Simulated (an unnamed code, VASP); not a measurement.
# TlF in two plane-wave programs

Aim: how closely do two programs agree when they are given the same cell, functional and k mesh?

Program: the unnamed code. Level of theory: plane waves, with VASP 6.6.1 beside it; single point at LDA. Results are calculated unless marked as measured.

### 1. Set-up

The structure is tetragonal, space group I4/mmm (No. 139). Conventional cell: a = 3.804 Å, b = 3.804 Å, c = 6.120 Å, α = 90.00°, β = 90.00°, γ = 90.00°. Nearest to Tl lie 4 F at 2.69 Å. Nearest to F lie 4 Tl at 2.69 Å. Farther neighbours and most contacts between anions are not listed.

### 2. VASP: single point, LDA

A single point gives forces, pressure and levels at one fixed geometry, so differences don't come from the geometry; what else differs is listed under the comparison.

Lines of VASP's logs that name or quote its potential files are left out.

INCAR

```
SYSTEM = TlF
PREC = Accurate
ENCUT = 520
EDIFF = 1E-07
NELM = 100
ISMEAR = 0
SIGMA = 0.01
LREAL = .FALSE.
ALGO = Normal
GGA = CA
NBANDS = 16
LORBIT = 11
LWAVE = .FALSE.
LCHARG = .FALSE.
KPAR = 2
```

POSCAR

```
TlF
1.0
   -1.9020000000      1.9020000000      3.0600000000
    1.9020000000     -1.9020000000      3.0600000000
    1.9020000000      1.9020000000     -3.0600000000
Tl F
1 1
Direct
    0.0000000000      0.0000000000      0.0000000000
    0.5000000000      0.5000000000      0.0000000000
```

KPOINTS

```
Automatic mesh
0
Gamma
7 7 7
0 0 0
```

Potentials, in the order of the species: Tl_d and F (PBE family, release 64).

Command:

```console
mpirun -np 2 vasp_std
```

Numbers of over 12 decimals in the logs are rounded to 6 here.

Output:

```text
[banner, memory and clock lines left out]
running    2 mpi-ranks, on    1 nodes
 distrk:  each k-point on    1 cores,    2 groups
 distr:  one band on    1 cores,    1 groups

 POSCAR found type information on POSCAR TlF
 POSCAR found :  2 types and       2 ions
|                                                                             |
|               ----> ADVICE to this user running VASP <----                  |
|                                                                             |
|     You enforced a specific xc type in the INCAR file but a different       |
|     [... a line on the potential file left out ...]
|     I HOPE YOU KNOW WHAT YOU ARE DOING!                                     |
|                                                                             |

 LDA part: xc-table for (Slater(with rela. corr.)+CA(PZ))
 , standard interpolation
 POSCAR, INCAR and KPOINTS ok, starting setup
 FFT: planning ... GRIDC
 FFT: planning ... GRID_SOFT
 FFT: planning ... GRID
 WAVECAR not read
 entering main loop
       N       E                     dE             d eps       ncg     rms          rms(c)
DAV:   1     0.987875274875E+02    0.98788E+02   -0.10984E+04  1328   0.115E+03
DAV:   2    -0.673871976937E+01   -0.10553E+03   -0.10192E+03  1520   0.266E+02
DAV:   3    -0.954690774386E+01   -0.28082E+01   -0.28042E+01  1592   0.417E+01
DAV:   4    -0.955856668415E+01   -0.11659E-01   -0.11659E-01  1656   0.295E+00
DAV:   5    -0.955866534669E+01   -0.98663E-04   -0.98662E-04  1688   0.271E-01    0.545E+00
DAV:   6    -0.850825110522E+01    0.10504E+01   -0.43356E+00  1304   0.189E+01    0.315E+00
DAV:   7    -0.846293222955E+01    0.45319E-01   -0.38031E-01  1400   0.428E+00    0.154E+00
DAV:   8    -0.842893241222E+01    0.34000E-01   -0.78846E-02  1456   0.235E+00    0.265E-01
DAV:   9    -0.842853433216E+01    0.39808E-03   -0.63624E-03  1696   0.484E-01    0.946E-02
DAV:  10    -0.842864691254E+01   -0.11258E-03   -0.88617E-04  1504   0.240E-01    0.408E-02
DAV:  11    -0.842862905417E+01    0.17858E-04   -0.46930E-04  1448   0.157E-01    0.249E-02
DAV:  12    -0.842860718179E+01    0.21872E-04   -0.11586E-04  1464   0.714E-02    0.607E-03
DAV:  13    -0.842860638147E+01    0.80033E-06   -0.10233E-05  1584   0.216E-02    0.122E-03
DAV:  14    -0.842860642769E+01   -0.46221E-07   -0.51966E-07  1592   0.458E-03
   1 F= -.84286064E+01 E0= -.84286064E+01  d E =-.248849E-98
```

OUTCAR, selected parts (step 2):

```text
ion  position               nearest neighbor table
   1  0.000  0.000  0.000-   2 2.69   2 2.69   2 2.69   2 2.69
   2  0.500  0.500  0.000-   1 2.69   1 2.69   1 2.69   1 2.69

  LATTYP: Found a body centered tetragonal cell.
 ALAT       =     3.8040000000
 C/A-ratio  =     1.6088328076

 Subroutine GETGRP returns: Found 16 space group operations
 (whereof 16 operations were pure point group operations)

The static configuration has the point symmetry D_4h.

 Found     40 irreducible k-points:

   k-points           NKPTS =     40   k-points in BZ     NKDIM =     40   number of bands    NBANDS=     16

   dimension x,y,z NGX =    30 NGY =   30 NGZ =   30
   dimension x,y,z NGXF=    60 NGYF=   60 NGZF=   60

   ENCUT  =  520.0 eV  38.22 Ry    6.18 a.u.   7.58  7.58  7.58*2*pi/ulx,y,z

   NELECT =      20.0000    total number of electrons

 k-points in reciprocal lattice and weights: Automatic mesh
   0.00000000  0.00000000  0.00000000       0.003
   0.14285714  0.00000000  0.00000000       0.023
   0.28571429  0.00000000 -0.00000000       0.023
   0.42857143  0.00000000 -0.00000000       0.023
   0.14285714  0.14285714 -0.00000000       0.023
   0.28571429  0.14285714 -0.00000000       0.047
   0.42857143  0.14285714 -0.00000000       0.047
  -0.42857143  0.14285714  0.00000000       0.047
  -0.28571429  0.14285714  0.00000000       0.047
[...]
-0.42857143  0.42857143  0.42857143       0.012
  -0.42857143 -0.42857143  0.42857143       0.006

 average (electrostatic) potential at core
       1 -85.4648       2 -75.2349

 E-fermi :   1.8890

 k-point     1 :       0.0000    0.0000    0.0000
  band No.  band energies     occupation
    ...
      6      -7.3420      2.00000
      7      -3.0996      2.00000
      8      -0.8732      2.00000
      9      -0.8732      2.00000
     10      -0.5901      2.00000
     11      10.3613      0.00000
     12      11.9643      0.00000
     13      11.9643      0.00000
     14      13.9038      0.00000
     15      14.5396      0.00000
    ...

 k-point     2 :       0.1429    0.0000    0.0000
  band No.  band energies     occupation
    ...
      6      -7.3739      2.00000
      7      -3.2106      2.00000
      8      -0.7903      2.00000
      9      -0.6547      2.00000
     10      -0.4134      2.00000
     11       8.9306      0.00000
     12      10.4815      0.00000
     13      11.4176      0.00000
     14      13.0850      0.00000
     15      15.3534      0.00000
    ...

 k-point     3 :       0.2857    0.0000   -0.0000
  band No.  band energies     occupation
    ...
      6      -7.4147      2.00000
      7      -3.3333      2.00000
      8      -0.6008      2.00000
      9      -0.5805      2.00000
     10       0.4482      2.00000
     11       6.2648      0.00000
     12       9.1695      0.00000
     13      10.4876      0.00000
     14      12.6941      0.00000
     15      15.9643      0.00000
    ...

  Total       -0.6241539     -0.6241539     -1.3083761      0.0000000      0.0000000      0.0000000
  in kB      -22.5839467    -22.5839467    -47.3413628      0.0000000      0.0000000      0.0000000
  external PRESSURE =     -30.8364187 kB  Pullay stress =       0.0000000 kB

  energy-cutoff  :      520.00
  volume of cell :       44.28
      direct lattice vectors                 reciprocal lattice vectors
    -1.902000000  1.902000000  3.060000000     0.000000000  0.262881178  0.163398693
     1.902000000 -1.902000000  3.060000000     0.262881178  0.000000000  0.163398693
     1.902000000  1.902000000 -3.060000000     0.262881178  0.262881178  0.000000000

 POSITION                                       TOTAL-FORCE (eV/Angst)
 -----------------------------------------------------------------------------------
      0.00000      0.00000      0.00000        -0.000000     -0.000000     -0.000000
      0.00000      0.00000      3.06000         0.000000      0.000000      0.000000
 -----------------------------------------------------------------------------------
    total drift:                                0.000000     -0.000000      0.000000

  FREE ENERGIE OF THE ION-ELECTRON SYSTEM (eV)
  ---------------------------------------------------
  free  energy   TOTEN  =        -8.4286064277 eV

  energy  without entropy=       -8.4286064277  energy(sigma->0) =       -8.42860643

 total charge
# of ion       s       p       d       tot
------------------------------------------
    1        1.291   0.122   9.676  11.089
    2        1.735   4.264   0.000   5.999
--------------------------------------------------
tot          3.026   4.386   9.676  17.088

[... 3 further parts left out ...]
```

The run ends at a pressure of -3.08 GPa.

### 3. The unnamed code: single point, LDA

The unnamed code runs on its default PAW (the set named soft_2) files.

The same cell, functional (in two slightly different forms), mesh and smearing now go to the unnamed code, which takes its cutoff from its data sets.

input.yaml

```yaml
crystal:
  lattice:
    - [-1.902, 1.902, 3.06]
    - [1.902, -1.902, 3.06]
    - [1.902, 1.902, -3.06]
  atoms:
    - { symbol: Tl, position: [0.0, 0.0, 0.0] }
    - { symbol: F, position: [0.5, 0.5, 0.0] }
hamiltonian:
  xc: lda
  pseudopotentials: { kind: paw }
kpoints:
  mp_grid: { grid: [7, 7, 7] }
scf:
  occupations: { method: gaussian, width: 0.01 }
  n_extra_bands: 4
output:
  forces: true
  stress: true
  eigenvalues: true
  write_density: true
  write_potential: true
  elf: true
  volumetric_format: npy
```

Command:

```console
dft run input.yaml --threads 2 --pin off --max-ram 4608MiB --backend cpu --events-out ev --progress --plain --runs-dir out
```

Output:

```text
scf.n_extra_bands = 4 over 10 filled bands (N_el = 20.0): the run solves 14 bands
Engine: dft, aarch64-unknown-linux-gnu
Pseudopotentials: kind: paw
Pseudopotential: Tl, paw, valence charge 13, recommended cutoff 420 eV (normal), Tl.paw
Pseudopotential: F, paw, valence charge 7, recommended cutoff 420 eV (normal), F.paw
Functional definition: SPW92
  exchange = slater_x
  correlation = pw_c
Crystal: 2 atoms, lattice volume = 44.279 Å³
Basis set: ecut = 420 eV, 863 PW (Γ)
Bands: 14, of which v1, the nominal top of the filled ones, is band 10 counted from 1 (9 counted from 0)
Symmetry: 16 space group operations
Space group: I4/mmm (ITA 139), of the structure as read, at distance tolerance 3.5e-5 Å
k-points: 40 of 343
Non-local potential: Tl, projectors of the file, l = 0: 2, l = 1: 2, l = 2: 2, l = 3: 1
Non-local potential: F, projectors of the file, l = 0: 2, l = 1: 2, l = 2: 1
PAW form: soft (Blöchl's): semilocal exchange-correlation on the pseudo side does not see the compensation charge
PAW frozen core: Tl, regenerated for the run's functional, and the local potential with it (the file was generated under x = pbe(κ = 0.804, μ = 0.219515), c = pbe(β = 0.066725))
PAW frozen core: F, regenerated for the run's functional, and the local potential with it (the file was generated under x = pbe(κ = 0.804, μ = 0.219515), c = pbe(β = 0.066725))
PAW one-centre angular grid: Tl, 590 points (default); XC on 64 Gauss nodes
PAW one-centre angular grid: F, 110 points (default); XC on 64 Gauss nodes
Initial density: superposition of atomic densities (neutral atoms: chi_scale 0, normalization atom), corrected by the library's trained network
Initial wavefunctions: pseudopotential atomic-orbital guess
Functional: x = slater, c = lda
SCF iter   1: F=—  HF=-11940.646129 eV  |F-HF|=—  |Δ(HF+E_count)|=         —  Δρ=1.67e-2  dr2=1.01e-1  ethr=1.77e-3  ⟨swp⟩=6.0  Hψ=2989  notcnv=0
preconditioner: auto → none  [insulator: Δε(μ)=2.213 eV  Ē_g=14.870 eV  σ=0.010 eV  W_gap=1.00  n_scr=14 (ndim 8)  ℏωp=25.0 eV  f_vac=0.045  D(μ)=0.00/eV (n_scr^D=0)  ε∞_Penn≈3.8]
SCF iter   2: F=—  HF=-11940.637488 eV  |F-HF|=—  |Δ(HF+E_count)|=   8.64e-3  Δρ=1.56e-2  dr2=7.11e-2  ethr=5.05e-4  ⟨swp⟩=2.0  Hψ=1432  notcnv=0
SCF iter   3: F=—  HF=-11940.619486 eV  |F-HF|=—  |Δ(HF+E_count)|=   1.80e-2  Δρ=1.26e-3  dr2=4.26e-4  ethr=3.55e-4  ⟨swp⟩=2.0  Hψ=1073  notcnv=0
SCF iter   4: F=—  HF=-11940.619316 eV  |F-HF|=—  |Δ(HF+E_count)|=   1.70e-4  Δρ=4.30e-4  dr2=2.83e-5  ethr=2.13e-6  ⟨swp⟩=2.3  Hψ=1186  notcnv=0
SCF iter   5: F=—  HF=-11940.619309 eV  |F-HF|=—  |Δ(HF+E_count)|=   7.25e-6  Δρ=2.05e-5  dr2=3.51e-7  ethr=1.42e-7  ⟨swp⟩=2.3  Hψ=969  notcnv=0
SCF iter   6: F=-11940.619308 eV  HF=-11940.619308 eV  |F-HF|=5.25e-9  |Δ(HF+E_count)|=   1.21e-7  Δρ=9.36e-6  dr2=1.82e-8  ethr=5.00e-10  ⟨swp⟩=8.5  Hψ=3610  notcnv=0
SCF 1 converged in 6 iterations: F = -11940.619308 eV  dr2 = 1.82e-8
  greatest PAW one-centre occupation: 0.969 electrons in one spin orbital (limit 2), on the Tl atom at site 0 (counted from 0), in its partial waves of l = 2
SCF converged after 6 iterations
Free energy (F): -11940.619308 eV
Harris-Foulkes:  -11940.619308 eV  (|F-HF|=5.25e-9)
Internal energy: -11940.619308 eV  (E = F + TS)
E sigma→0 (E₀):  -11940.619308 eV
Fermi energy:    5.969724 eV
--- Per-component energies (eV) ---
  E_band       = -59.468221
  E_kinetic    = 535.320362
  E_local      = -1560.926359  (includes V_loc(G=0)·N_el)
  E_nonlocal   = 397.833999
  E_hartree    = 574.945329
  E_xc         = -306.599390
  E_vxc        = -243.378479  (∫ρ·V_xc dr)
  E_paw        = -10053.162407  (= ΣΔE_a)
  E_vpaw       = -338.211286  (= ΣTr[D̂ρ^β])
  E_aug_tail   = 0.002035  (compensation charges beyond the density's cutoff)
  E_ewald      = -1528.004568
  E_core_change = -0.028309  (= ΣΔE_core)
  E_smearing   = -0.000000  (= −TS)
  E_closure    = 0.000000  (closes the sum)
  Σ components = -11940.619308   (vs F -11940.619308, Δ=0.00e0)
--- Forces (eV/Å), atoms counted from 1 ---
  atom   1  Tl    -0.00000000    -0.00000000     0.00000000
  atom   2  F      0.00000000     0.00000000     0.00000000
  max |Σ_I F_I| component: 1.18e-30 eV/Å
--- Stress (GPa, compression-positive) ---
       -2.172934       0.000000       0.000000
        0.000000      -2.172934       0.000000
        0.000000       0.000000      -4.549672
  P = ⅓ Tr σ = -2.9652 GPa (-29.652 kbar)
--- Band table (eV; the first three rows and the last of 40) ---
  k-point 0: bands = [... 6 lower, -0.0807, 2.1651, 2.1651, 2.4471, 13.3882, 14.9836, 14.9836, 16.9495]
  k-point 1: bands = [... 6 lower, -0.2238, 2.0975, 2.4264, 2.9274, 12.5803, 12.5927, 13.6614, 15.3118]
  k-point 2: bands = [... 6 lower, -0.0098, 1.8970, 2.3294, 3.7183, 9.8179, 11.5923, 12.3585, 14.0022]
  k-point 39: bands = [... 6 lower, 1.0601, 1.4364, 2.0619, 2.9688, 8.0425, 11.0578, 12.5455, 15.4191]
```

The job ended after 2.1 s (2 threads of Arm Neoverse N1, shared host; peak memory 0.28 GiB; 3.5 s of CPU time).

Reading the cycles: dr2 is the Hartree energy of the density residual (eV), the measure of convergence; HF is the Harris–Foulkes estimate of the energy, which meets the free energy F at convergence.

The run ends at a pressure of -2.97 GPa.

### 4. Differences

Known differences besides the PAW data sets themselves: the two LDA forms differ slightly; the cutoff is 420 eV in the unnamed code and 520 eV in VASP; the unnamed code makes its cores anew for this functional, VASP keeps those of its PBE data sets. Total energies have different zeros and are not compared.

Both answers:

```csv
quantity,unnamed code,VASP,difference
pressure (GPa),-2.97,-3.08,+0.12
gap on the k mesh (eV),2.433,2.403,+0.030
```

The unnamed code's pressure holds a Pulay correction of 0.42 GPa; VASP's holds none.

### 5. Further runs

An all-electron run, which needs no data sets, serves as referee.

```csv
run,difference in gap on the k mesh (eV)
as above,0.030
The unnamed code's all-electron LAPW method,0.025
```

The further unnamed-code run took 14 s on 2 threads of Arm Neoverse N1, shared host.

### 6. What came out

- difference in gap on the k mesh (single point, LDA): 0.030 eV

The difference in gap on the k mesh is 0.030 eV (single point, LDA), within the 0.08 eV picked in this series as the mark of a large difference. For single point, LDA: no further run halves the difference in gap on the k mesh; only the unnamed code's side was varied. The all-electron run, which needs no data set, lies 0.025 eV from VASP and 0.0050 eV from the unnamed code's PAW result, so it sides with the unnamed code. How closely two codes agree says nothing of how well the functional describes the real material.

[Lines on the potential files, build, host, timing and source positions are cut from VASP's logs without a mark.]

[Logs are printed without paths, hosts, clocks, repeated set-up lines and the standing remarks that a program may print on its own settings, such as how far it seeks lower states.]

[Hosts, paths, dates, database ids (printed as entryN), source tags and the programs' standing remarks are cut or masked in the printed files.]
